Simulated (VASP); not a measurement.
# LuHg (Pm-3m) in VASP: single point with LDA

Aim: the single point of LuHg with LDA.

All numbers are computed with VASP 6.6.1; they aren't measurements. Logs are shortened: lines on timing, memory, paths and dates and some standing lists are left out, and cuts for length are marked.

## 1. The cell of the first run

Symmetry: Pm-3m, No. 221, cubic system. The conventional cell has a = 3.577 Å, b = 3.577 Å, c = 3.577 Å, α = 90.00°, β = 90.00°, γ = 90.00°. Hg (site symmetry m-3m) has 8 Lu at 3.10 Å and 6 Hg at 3.58 Å within 4.1 Å. Within 4.1 Å of Lu (site symmetry m-3m) lie 8 Hg at 3.10 Å and 6 Lu at 3.58 Å.

## 2. Single point, LDA

Input file INCAR:

```
SYSTEM = LuHg
PREC = Accurate ; ENCUT = 600
EDIFF = 1E-6 ; ISMEAR = -1
SIGMA = 0.0167 ; LREAL = .False.
LASPH = .True. ; NELM = 120
ALGO = Normal ; ISIF = 2
LWAVE = .False. ; LCHARG = .False.
GGA = CA ; NBANDS = 26
GGA_COMPAT = .False.
```

Input file KPOINTS:

```
regular mesh
0
Gamma
  9 9 9
  0 0 0
```

Input file POSCAR:

```
LuHg
1.0
    3.5769880000      0.0000000000      0.0000000000
    0.0000000000      3.5769880000      0.0000000000
    0.0000000000      0.0000000000      3.5769880000
Hg Lu
1 1
Direct
    0.0000000000      0.0000000000      0.0000000000
    0.5000000000      0.5000000000      0.5000000000
```

Potentials or basis: VASP PAW PBE potentials, release 64 (Hg, Lu).

Run with:

```bash
$ cat potpaw_PBE.64/Hg/POTCAR potpaw_PBE.64/Lu/POTCAR > POTCAR
$ mpirun -np 1 vasp_std > vasp.out
```

OUTCAR:

```text
SYSTEM = LuHg
   PREC = Accurate
   ENCUT = 600
   EDIFF = 1E-6
   ISMEAR = -1
   LREAL = .False.
   LASPH = .True.
   NELM = 120
   ISIF = 2
   GGA = CA

 ion  position               nearest neighbor table
   1  0.000  0.000  0.000-   2 3.10   2 3.10   2 3.10   2 3.10   2 3.10   2 3.10   2 3.10   2 3.10

   2  0.500  0.500  0.500-   1 3.10   1 3.10   1 3.10   1 3.10   1 3.10   1 3.10   1 3.10   1 3.10

  LATTYP: Found a simple cubic cell.
 ALAT       =     3.5769880000

  Lattice vectors:

 A1 = (   3.5769880000,   0.0000000000,   0.0000000000)
 A2 = (   0.0000000000,   3.5769880000,   0.0000000000)
 A3 = (   0.0000000000,   0.0000000000,   3.5769880000)

Analysis of symmetry for initial positions (statically):
=====================================================================
 Subroutine PRICEL returns:
 Original cell was already a primitive cell.

 Routine SETGRP: Setting up the symmetry group for a
 simple cubic supercell.

 Subroutine GETGRP returns: Found 48 space group operations
 (whereof 48 operations were pure point group operations)
 out of a pool of 48 trial point group operations.

The static configuration has the point symmetry O_h .

Analysis of symmetry for dynamics (positions and initial velocities):
=====================================================================
 Subroutine PRICEL returns:
 Original cell was already a primitive cell.

 Routine SETGRP: Setting up the symmetry group for a
 simple cubic supercell.

 Subroutine GETGRP returns: Found 48 space group operations
 (whereof 48 operations were pure point group operations)
 out of a pool of 48 trial point group operations.

The dynamic configuration has the point symmetry O_h .

 Subroutine INISYM returns: Found 48 space group operations
 (whereof 48 operations are pure point group operations),
 and found     1 'primitive' translations

----------------------------------------------------------------------------------------

                                     Primitive cell

  volume of cell :      45.7670

  direct lattice vectors                    reciprocal lattice vectors
     3.576988000  0.000000000  0.000000000     0.279564818  0.000000000  0.000000000
     0.000000000  3.576988000  0.000000000     0.000000000  0.279564818  0.000000000
     0.000000000  0.000000000  3.576988000     0.000000000  0.000000000  0.279564818

  length of vectors
     3.576988000  3.576988000  3.576988000     0.279564818  0.279564818  0.279564818

  position of ions in fractional coordinates (direct lattice)
     0.000000000  0.000000000  0.000000000
     0.500000000  0.500000000  0.500000000

  ion indices of the primitive-cell ions
   primitive index   ion index
                 1           1
                 2           2

----------------------------------------------------------------------------------------

 KPOINTS: regular mesh

Automatic generation of k-mesh.
 Grid dimensions read from file:
 generate k-points for:    9    9    9

 Generating k-lattice:

  Cartesian coordinates                     Fractional coordinates (reciprocal lattice)
     0.031062758  0.000000000  0.000000000     0.111111111  0.000000000  0.000000000
     0.000000000  0.031062758  0.000000000     0.000000000  0.111111111  0.000000000
     0.000000000  0.000000000  0.031062758     0.000000000  0.000000000  0.111111111

  Length of vectors
     0.031062758  0.031062758  0.031062758

  Shift w.r.t. Gamma in fractional coordinates (k-lattice)
     0.000000000  0.000000000  0.000000000

 Subroutine IBZKPT returns following result:
 ===========================================

 Found     35 irreducible k-points:

 Following reciprocal coordinates:
            Coordinates               Weight
  0.000000  0.000000  0.000000      1.000000
  0.111111  0.000000  0.000000      6.000000
  0.222222  0.000000  0.000000      6.000000
  0.333333  0.000000  0.000000      6.000000
  0.444444  0.000000  0.000000      6.000000
  0.111111  0.111111  0.000000     12.000000
[... 16 lines left out ...]
  0.333333  0.333333  0.111111     24.000000
  0.444444  0.333333  0.111111     48.000000
 [... further k-points ...]
   k-points           NKPTS =     35   k-points in BZ     NKDIM =     35   number of bands    NBANDS=     26
   number of dos      NEDOS =    301   number of ions     NIONS =      2
   total plane-waves  NPLWV =  27000
   dimension x,y,z NGX =    30 NGY =   30 NGZ =   30
   dimension x,y,z NGXF=    60 NGYF=   60 NGZF=   60
   ions per type =               1   1
   NGX,Y,Z   is equivalent  to a cutoff of  13.94, 13.94, 13.94 a.u.
   NGXF,Y,Z  is equivalent  to a cutoff of  27.89, 27.89, 27.89 a.u.
 SYSTEM =  LuHg
   PREC   = accura    normal or accurate (medium, high low for compatibility)
   ISTART =      0    job   : 0-new  1-cont  2-samecut
   ICHARG =      2    charge: 1-file 2-atom 10-const
   ISPIN  =      1    spin polarized calculation?
   LNONCOLLINEAR =      F non collinear calculations
   LSORBIT =      F    spin-orbit coupling
   LASPH  =      T    aspherical Exc in radial PAW
   ENCUT  =  600.0 eV  44.10 Ry    6.64 a.u.   7.14  7.14  7.14*2*pi/ulx,y,z
   NELM   =    120;   NELMIN=  2; NELMDL= -5     # of ELM steps
   EDIFF  = 0.1E-05   stopping-criterion for ELM
   LREAL  =      F    real-space projection
   EDIFFG = 0.1E-04   stopping-criterion for IOM
   NSW    =      0    number of steps for IOM
   IBRION =     -1    ionic relax: 0-MD 1-quasi-New 2-CG
   NFREE  =      0    steps in history (QN), initial steepest desc. (CG)
   ISIF   =      2    stress and relaxation
   ISYM   =      2    0-nonsym 1-usesym 2-fastsym
   POTIM  = 0.5000    time-step for ionic-motion
   TEBEG  =    0.0;   TEEND  =   0.0 temperature during run
   PSTRESS=    0.0 pullay stress
   NELECT =      37.0000    total number of electrons
   NUPDOWN=      -1.0000    fix difference up-down
   EMIN   =  10.00;   EMAX   =-10.00  energy-range for DOS
   EFERMI =   0.00;   METHOD = LEGACY
   ISMEAR =    -1;   SIGMA  =   0.02  broadening in eV -4-tet -1-fermi 0-gaus
   EFERMI_NEDOS =   21; number of points for ismear=-14 and -15
   IALGO  =     38    algorithm
   IMIX   =      4    mixing-type and parameters
     AMIX     =   0.40;   BMIX     =  1.00
     AMIX_MAG =   1.60;   BMIX_MAG =  1.00
  volume/ion in A,a.u.               =      22.88       154.43
  Fermi-wavevector in a.u.,A,eV,Ry     =   1.525075  2.881974 31.645169  2.325854
  Thomas-Fermi vector in A             =   2.633295
   LORBIT       =      0    0 simple, 1 ext, 2 COOP (PROOUT), +10 PAW based schemes
   GGA     = CA    functional components
   LHFCALC =     F    Hartree Fock is set to
   AEXX    =    0.0000 exact exchange contribution
   IVDW    =     0    specifies the selected vdW correction
   LEPSILON=     F    determine dielectric tensor
   LRPA    =     F    only Hartree local field effects (RPA)
 non-spin polarized calculation
  energy-cutoff  :      600.00
  volume of cell :       45.77
 maximum number of plane-waves:      1551
 NGX is ok and might be reduce to    30
   NGX = 15   NGY = 15   NGZ = 15

 number of electron      36.9999996 magnetization

 Free energy of the ion-electron system (eV)
  ---------------------------------------------------
  ext. energy  EPLUGINS =         0.00000000
  ---------------------------------------------------
  free energy    TOTEN  =        -7.31550732 eV

  energy without entropy =       -7.31405706  energy(sigma->0) =       -7.31478219

 E-fermi :   3.4729     XC(G=0): -11.8312

 val. band max:        3.4555879844   @ k =   0.2222   0.2222   0.1111
 cond. band min:       3.5457031212   @ k =   0.4444   0.0000   0.0000
 fundamental gap:      0.0901151368
 Fermi energy:         3.4728759111

 k-point     1 :       0.0000    0.0000    0.0000
  band No.  band energies     occupation
      1     -53.0315      2.00000
      2     -23.8105      2.00000
      3     -23.8105      2.00000
      4     -23.8105      2.00000
      5      -5.4671      2.00000
      6      -4.6052      2.00000
[... 18 lines left out ...]
     25       8.1336      0.00000
     26      10.9393      0.00000

 k-point     2 :       0.1111    0.0000    0.0000
  band No.  band energies     occupation
      1     -53.0307      2.00000
      2     -23.8356      2.00000
      3     -23.8088      2.00000
      4     -23.8088      2.00000
      5      -5.2732      2.00000
      6      -4.5860      2.00000
[... 18 lines left out ...]
     25       9.4512      0.00000
     26      12.0407      0.00000

 k-point     3 :       0.2222    0.0000    0.0000
  band No.  band energies     occupation
      1     -53.0287      2.00000
      2     -23.8986      2.00000
      3     -23.8046      2.00000
      4     -23.8046      2.00000
      5      -4.7702      2.00000
      6      -4.5367      2.00000
[... 18 lines left out ...]
     25      11.0015      0.00000
     26      13.3381      0.00000

 k-point     4 :       0.3333    0.0000    0.0000
  band No.  band energies     occupation
      1     -53.0265      2.00000
      2     -23.9692      2.00000
      3     -23.7999      2.00000
      4     -23.7999      2.00000
      5      -4.4796      2.00000
      6      -4.3857      2.00000
[... 18 lines left out ...]
     25      12.6748      0.00000
     26      13.6876      0.00000
[... 496 lines left out ...]
      1     -53.0218      2.00000
      2     -23.9975      2.00000
      3     -23.8742      2.00000
      4     -23.8111      2.00000
      5      -4.3997      2.00000
      6      -4.3105      2.00000
[... 18 lines left out ...]
     25      11.5625      0.00000
     26      13.1488      0.00000

 k-point    23 :       0.3333    0.3333    0.1111
  band No.  band energies     occupation
      1     -53.0211      2.00000
      2     -23.9480      2.00000
      3     -23.9411      2.00000
      4     -23.8086      2.00000
      5      -4.4881      2.00000
      6      -4.3217      2.00000
[... 18 lines left out ...]
     25      11.3411      0.00000
     26      12.9290      0.00000

 k-point    24 :       0.4444    0.3333    0.1111
  band No.  band energies     occupation
      1     -53.0197      2.00000
      2     -23.9868      2.00000
      3     -23.9383      2.00000
      4     -23.8043      2.00000
      5      -4.5617      2.00000
      6      -4.3305      2.00000
[... 18 lines left out ...]
     25      10.3500      0.00000
     26      13.0794      0.00000

 [... further k-points ...]

------------------------ aborting loop because EDIFF is reached ----------------------------------------

  FORCE on cell =-STRESS in cart. coord.  units (eV):
  Direction    XX          YY          ZZ          XY          YZ          ZX
  --------------------------------------------------------------------------------------
  -------------------------------------------------------------------------------------
  Total       -0.4681375     -0.4681375     -0.4681375      0.0000000      0.0000000     -0.0000000
  in kB      -16.3882106    -16.3882106    -16.3882106      0.0000000      0.0000000     -0.0000000
  external PRESSURE =     -16.3882106 kB  Pullay stress =       0.0000000 kB

 VOLUME and BASIS-vectors are now :
 -----------------------------------------------------------------------------
  energy-cutoff  :      600.00
  volume of cell :       45.77
      direct lattice vectors                 reciprocal lattice vectors
     3.576988000  0.000000000  0.000000000     0.279564818  0.000000000  0.000000000
     0.000000000  3.576988000  0.000000000     0.000000000  0.279564818  0.000000000
     0.000000000  0.000000000  3.576988000     0.000000000  0.000000000  0.279564818

 POSITION                                       TOTAL-FORCE (eV/Angst)
 -----------------------------------------------------------------------------------
      0.00000      0.00000      0.00000         0.000000      0.000000      0.000000
      1.78849      1.78849      1.78849         0.000000      0.000000      0.000000
 -----------------------------------------------------------------------------------
    total drift:                                0.000000      0.000000      0.000000

  FREE ENERGIE OF THE ION-ELECTRON SYSTEM (eV)
  ---------------------------------------------------
  free  energy   TOTEN  =        -7.3155073234 eV

  energy  without entropy=       -7.3140570581  energy(sigma->0) =       -7.31478219
```

It took 24 s on 1 thread of Intel Xeon 8481C, shared host; peak memory 0.2 GiB.

What came out:

* Free energy: -7.3155 eV
* Pressure: -1.6 GPa
* Band gap on the k mesh: zero (an odd number of electrons rules out a gap without spin polarisation)

Levels at points of the mesh, in eV from the Fermi level:
| k point | band 15 | band 16 | band 17 | band 18 | band 19 | band 20 | band 21 | band 22 | band 23 | band 24 |
| --- | --- | --- | --- | --- | --- | --- | --- | --- | --- | --- |
| (0.00, 0.00, 0.00) | -5.54 | -5.54 | -5.52 | 0.43 | 0.43 | 4.46 | 4.46 | 4.46 | 4.66 | 4.66 |

Caveat: the PAW data sets were made with another functional, which shifts forces and pressure a little; spin-orbit coupling is left out, which moves the levels of the heavy elements.

The gap in the log of VASP goes by the Fermi energy; the results here count the filled bands.